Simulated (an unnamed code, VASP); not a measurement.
**HfS3 in two plane-wave programs**

Aim: how closely do two programs agree when they are given the same cell, functional and k mesh? The cell is taken from a series of runs on this material, whose earlier steps may have relaxed, scaled, displaced or heated it; both programs get it as it stands.

Calculated with the unnamed code; plane waves, with VASP 6.6.1 beside it; LDA.

**1. The structure**

The structure is monoclinic, space group P2_1/m (No. 11). Conventional cell: a = 5.000 Å, b = 3.559 Å, c = 8.881 Å, α = 90.00°, β = 97.34°, γ = 90.00°. Nearest to Hf lie 8 S at 2.56 to 2.65 Å. Nearest to S lie 1 S at 2.09 Å and 2 Hf at 2.56 Å. S has 4 Hf at 2.56 to 2.65 Å nearest. S has 1 S at 2.09 Å and 2 Hf at 2.56 Å nearest. Farther neighbours and most contacts between anions are not listed.

Structure file:

```cif
data_structure
_symmetry_space_group_name_H-M 'P2_1/m'
_symmetry_Int_Tables_number 11
_cell_length_a 5.0002
_cell_length_b 3.5592
_cell_length_c 8.8812
_cell_angle_alpha 90.000
_cell_angle_beta 97.340
_cell_angle_gamma 90.000
_cell_volume 156.76
loop_
_atom_site_label
_atom_site_type_symbol
_atom_site_symmetry_multiplicity
_atom_site_Wyckoff_symbol
_atom_site_fract_x
_atom_site_fract_y
_atom_site_fract_z
_atom_site_occupancy
Hf1 Hf 2 e 0.28526 0.75000 0.65516 1
S1 S 2 e 0.88341 0.75000 0.17166 1
S2 S 2 e 0.23762 0.25000 0.44597 1
S3 S 2 e 0.53361 0.25000 0.82781 1
```

**2. The unnamed code: zone-centre phonons, LDA**

The unnamed code runs on its default PAW (the set named soft_2) files.

Second derivatives magnify differences that forces hide, and they need a tight electronic threshold.

Input file input.yaml:

```yaml
crystal:
  lattice:
    - [5.0001982821, 0.0, 0.0112977166]
    - [0.0, 3.5592319933, 0.0]
    - [-1.1545826953, 0.0, 8.8058312895]
  atoms:
    - { symbol: Hf, position: [0.2852603009, 0.75, 0.655161229] }
    - { symbol: Hf, position: [0.7147396991, 0.25, 0.344838771] }
    - { symbol: S, position: [0.8834081409, 0.75, 0.1716563163] }
    - { symbol: S, position: [0.1165918591, 0.25, 0.8283436837] }
    - { symbol: S, position: [0.2376194432, 0.25, 0.4459747088] }
    - { symbol: S, position: [0.7623805568, 0.75, 0.5540252912] }
    - { symbol: S, position: [0.5336148854, 0.25, 0.8278056523] }
    - { symbol: S, position: [0.4663851146, 0.75, 0.1721943477] }
kpoints:
  mp_grid: { grid: [4, 4, 2] }
hamiltonian:
  xc: lda
scf:
  occupations: { method: fixed }
output:
  eigenvalues: true
basis:
  ecutwfc: 260.0
phonons:
  method: dfpt
```

On the command line:

```sh
$ dft run input.yaml --threads 4 --pin off --max-ram 15360MiB --backend cpu --events-out ev --progress --plain --runs-dir out
```

Numbers of over 12 decimals in the logs are rounded to 6 here.

The program printed:

```text
Warning: basis.ecutwfc = 260 eV is below the records' recommended 420 eV, and the density's cutoff is lower with it unless basis.ecutrho_ratio is high enough to keep the records' density cutoff: compare with a run at a higher cutoff
zone centre: on kpoints.mp_grid the ground state, and the responses unless they are solved on pairs of k-points, stand on 18 of the mesh's 32 k-points, reduced under 2 symmetry operations, with k and −k counted as one. Each operation leaves every solved displacement unchanged or reverses it
Engine: dft, aarch64-unknown-linux-gnu
Pseudopotentials: kind: paw
Pseudopotential: Hf, paw, valence charge 26, recommended cutoff 420 eV (normal), Hf.paw
Pseudopotential: S, paw, valence charge 6, recommended cutoff 420 eV (normal), S.paw
Functional definition: SPW92
  exchange = slater_x
  correlation = pw_c
Crystal: 8 atoms, lattice volume = 156.763 Å³
Basis set: ecut = 260 eV, 1493 PW (Γ), exchange–correlation on 54×40×96 points (8 copies of the dense FFT grid, shifted against one another)
Bands: 53, of which v1, the nominal top of the filled ones, is band 44 counted from 1 (43 counted from 0)
Symmetry: 4 space group operations
k-points: 18 of 32 (irreducible under 2 space group operations, time reversal used)
Non-local potential: Hf, projectors of the file, l = 0: 3, l = 1: 2, l = 2: 2, l = 3: 3
Non-local potential: S, projectors of the file, l = 0: 2, l = 1: 2, l = 2: 2
PAW form: soft (Blöchl's): semilocal exchange-correlation on the pseudo side does not see the compensation charge
PAW frozen core: Hf, regenerated for the run's functional, and the local potential with it (the file was generated under x = pbe(κ = 0.804, μ = 0.219515), c = pbe(β = 0.066725))
PAW frozen core: S, regenerated for the run's functional, and the local potential with it (the file was generated under x = pbe(κ = 0.804, μ = 0.219515), c = pbe(β = 0.066725))
PAW one-centre angular grid: Hf, 590 points (default); XC on 64 Gauss nodes
PAW one-centre angular grid: S, 110 points (default); XC on 64 Gauss nodes
Initial density: superposition of atomic densities (neutral atoms: chi_scale 0, normalization atom), corrected by the library's trained network
Initial wavefunctions: pseudopotential atomic-orbital guess
Functional: x = slater, c = lda
SCF iter   1: F=—  HF=-36179.588454 eV  |F-HF|=—  |Δ(HF+E_count)|=         —  Δρ=8.70e-3  dr2=1.95e-1  ethr=1.77e-3  ⟨swp⟩=5.0  Hψ=2938  notcnv=0  defer=123
preconditioner: auto → Resta (q_TF=auto, 2.478 Å⁻¹)  ε∞=5.8  [insulator: Δε(μ)=0.760 eV  Ē_g=11.503 eV  n_scr=40 (ndim 8)  ℏωp=25.2 eV  f_vac=0.034  ε∞_Penn≈5.8]
SCF iter   2: F=—  HF=-36179.257668 eV  |F-HF|=—  |Δ(HF+E_count)|=   3.31e-1  Δρ=5.04e-3  dr2=6.45e-2  ethr=2.21e-4  ⟨swp⟩=2.0  Hψ=1926  notcnv=0  defer=126
SCF iter   3: F=—  HF=-36179.222441 eV  |F-HF|=—  |Δ(HF+E_count)|=   3.52e-2  Δρ=1.94e-3  dr2=4.86e-3  ethr=7.32e-5  ⟨swp⟩=2.5  Hψ=1738  notcnv=0  defer=126
SCF iter   4: F=—  HF=-36179.219295 eV  |F-HF|=—  |Δ(HF+E_count)|=   3.15e-3  Δρ=6.37e-4  dr2=6.72e-4  ethr=5.53e-6  ⟨swp⟩=2.0  Hψ=1508  notcnv=0  defer=126
SCF iter   5: F=—  HF=-36179.219075 eV  |F-HF|=—  |Δ(HF+E_count)|=   2.21e-4  Δρ=1.47e-4  dr2=4.94e-5  ethr=7.64e-7  ⟨swp⟩=2.0  Hψ=1686  notcnv=0  defer=120
SCF iter   6: F=—  HF=-36179.219088 eV  |F-HF|=—  |Δ(HF+E_count)|=   1.32e-5  Δρ=4.89e-5  dr2=6.67e-6  ethr=5.62e-8  ⟨swp⟩=2.0  Hψ=1680  notcnv=0  defer=63
SCF iter   7: F=—  HF=-36179.219086 eV  |F-HF|=—  |Δ(HF+E_count)|=   1.65e-6  Δρ=1.21e-5  dr2=3.14e-7  ethr=7.58e-9  ⟨swp⟩=2.0  Hψ=1309  notcnv=0  defer=57
SCF iter   8: F=—  HF=-36179.219086 eV  |F-HF|=—  |Δ(HF+E_count)|=   4.18e-8  Δρ=2.46e-6  dr2=1.25e-8  ethr=3.57e-10  ⟨swp⟩=2.0  Hψ=1689  notcnv=0  defer=57
SCF iter   9: F=—  HF=-36179.219086 eV  |F-HF|=—  |Δ(HF+E_count)|=   1.51e-9  Δρ=4.98e-7  dr2=5.35e-10  ethr=1.42e-11  ⟨swp⟩=2.0  Hψ=1209  notcnv=0  defer=57
SCF iter  10: F=-36179.219086 eV  HF=-36179.219086 eV  |F-HF|=2.91e-11  |Δ(HF+E_count)|=  8.73e-11  Δρ=1.23e-7  dr2=3.75e-11  ethr=1.00e-12  ⟨swp⟩=13.1  Hψ=5513  notcnv=0
SCF 1 converged in 10 iterations: F = -36179.219086 eV  dr2 = 3.75e-11
  greatest PAW one-centre occupation: 0.998 electrons in one spin orbital (limit 2), on the Hf atom at site 1 (counted from 0), in its partial waves of l = 3
NSCF: frozen V_eff on 18 k-points
NSCF: frozen V_eff on 18 k-points
DFPT response loops at q = (0, 0, 0) (fractional): preconditioner auto → Resta (q_TF=auto, 2.478 Å⁻¹)  ε∞=8.5 (no band partly filled); β = 1.00, the filter's whole step (`scf.mixing.beta` (0.50) is not read by the response loops at its default; to damp them type it under 1.00, their step now; it binds the ground state too); Anderson in place of MSR1; while a model of the screening serves, it and β = 1 on shorter waves in the place of filter and β
SCF converged after 10 iterations
Free energy (F): -36179.219086 eV
Harris-Foulkes:  -36179.219086 eV  (|F-HF|=2.91e-11)
Internal energy: -36179.219086 eV  (E = F + TS)
E sigma→0 (E₀):  -36179.219086 eV
Fermi energy:    9.594057 eV
--- Per-component energies (eV) ---
  E_band       = -383.627716
  E_kinetic    = 1497.805496
  E_local      = -17432.724265  (includes V_loc(G=0)·N_el)
  E_nonlocal   = -2231.316025
  E_hartree    = 8084.529313
  E_xc         = -1175.769941
  E_vxc        = -1063.774374  (∫ρ·V_xc dr)
  E_paw        = -16838.656106  (= ΣΔE_a)
  E_vpaw       = 2677.322625  (= ΣTr[D̂ρ^β])
  E_aug_tail   = 0.000073  (compensation charges beyond the density's cutoff)
  E_ewald      = -8088.921300
  E_core_change = 5.833670  (= ΣΔE_core)
  E_smearing   = -0.000000  (= −TS)
  E_closure    = -0.000000  (closes the sum)
  Σ components = -36179.219086   (vs F -36179.219086, Δ=0.00e0)
--- Band table (eV; the first three rows and the last of 18) ---
  k-point 0: bands = [... 40 lower, 9.0309, 9.1927, 9.5040, 9.5420, 10.5105, 11.2258, 13.3603, 13.4176, ... 5 higher]
  k-point 1: bands = [... 40 lower, 9.1728, 9.1728, 9.4525, 9.4662, 10.4332, 11.2935, 13.3856, 13.3937, ... 5 higher]
  k-point 2: bands = [... 40 lower, 8.3089, 8.4925, 8.8365, 8.8477, 12.1218, 12.4133, 13.4617, 13.4768, ... 5 higher]
  k-point 17: bands = [... 40 lower, 7.9266, 7.9266, 8.3606, 8.3606, 10.9619, 10.9619, 13.1544, 13.1544, ... 5 higher]
--- Phonons (Γ-DFPT): 12 representative perturbations + reference (Σ response iterations 58) ---
  ASR residual: 5.526e-5 → 0.000e0 eV/Å²; symmetrization residual: 5.077e-6 eV/Å²
  ASR residual per site (eV/Å²): 3.79e-5 3.79e-5 3.71e-5 3.71e-5 5.53e-5 5.53e-5 5.25e-5 5.25e-5
  Γ frequencies (cm⁻¹): 0.00 0.00 0.00 72.37 77.49 82.92 96.39 109.23 116.22 121.58 194.28 210.70 225.03 227.84 243.70 252.28 254.03 258.75 280.07 321.94 334.98 338.65 502.96 504.79
  non-analytic LO–TO correction: not included (Born effective charges unavailable; polar crystals: no LO–TO splitting at Γ)
```

It took 28 s on 4 threads of Arm Neoverse V2, shared host; peak memory 1.8 GiB.

In the SCF lines HF is the Harris–Foulkes energy and dr2 the Hartree energy of the density residual, in eV; the loop may stop once dr2 is under the threshold and the program's other checks hold. Hψ counts applications of the Hamiltonian.

[end of part 1 of 3]

[Lines on the potential files, build, host, timing and source positions are cut from VASP's logs without a mark.]

[Logs are printed without paths, hosts, clocks, repeated set-up lines and the standing remarks that a program may print on its own settings, such as how far it seeks lower states.]

[Hosts, paths, dates, database ids (printed as entryN), source tags and the programs' standing remarks are cut or masked in the printed files.]

[VASP runs that did not converge can be left out without a line of their own.]
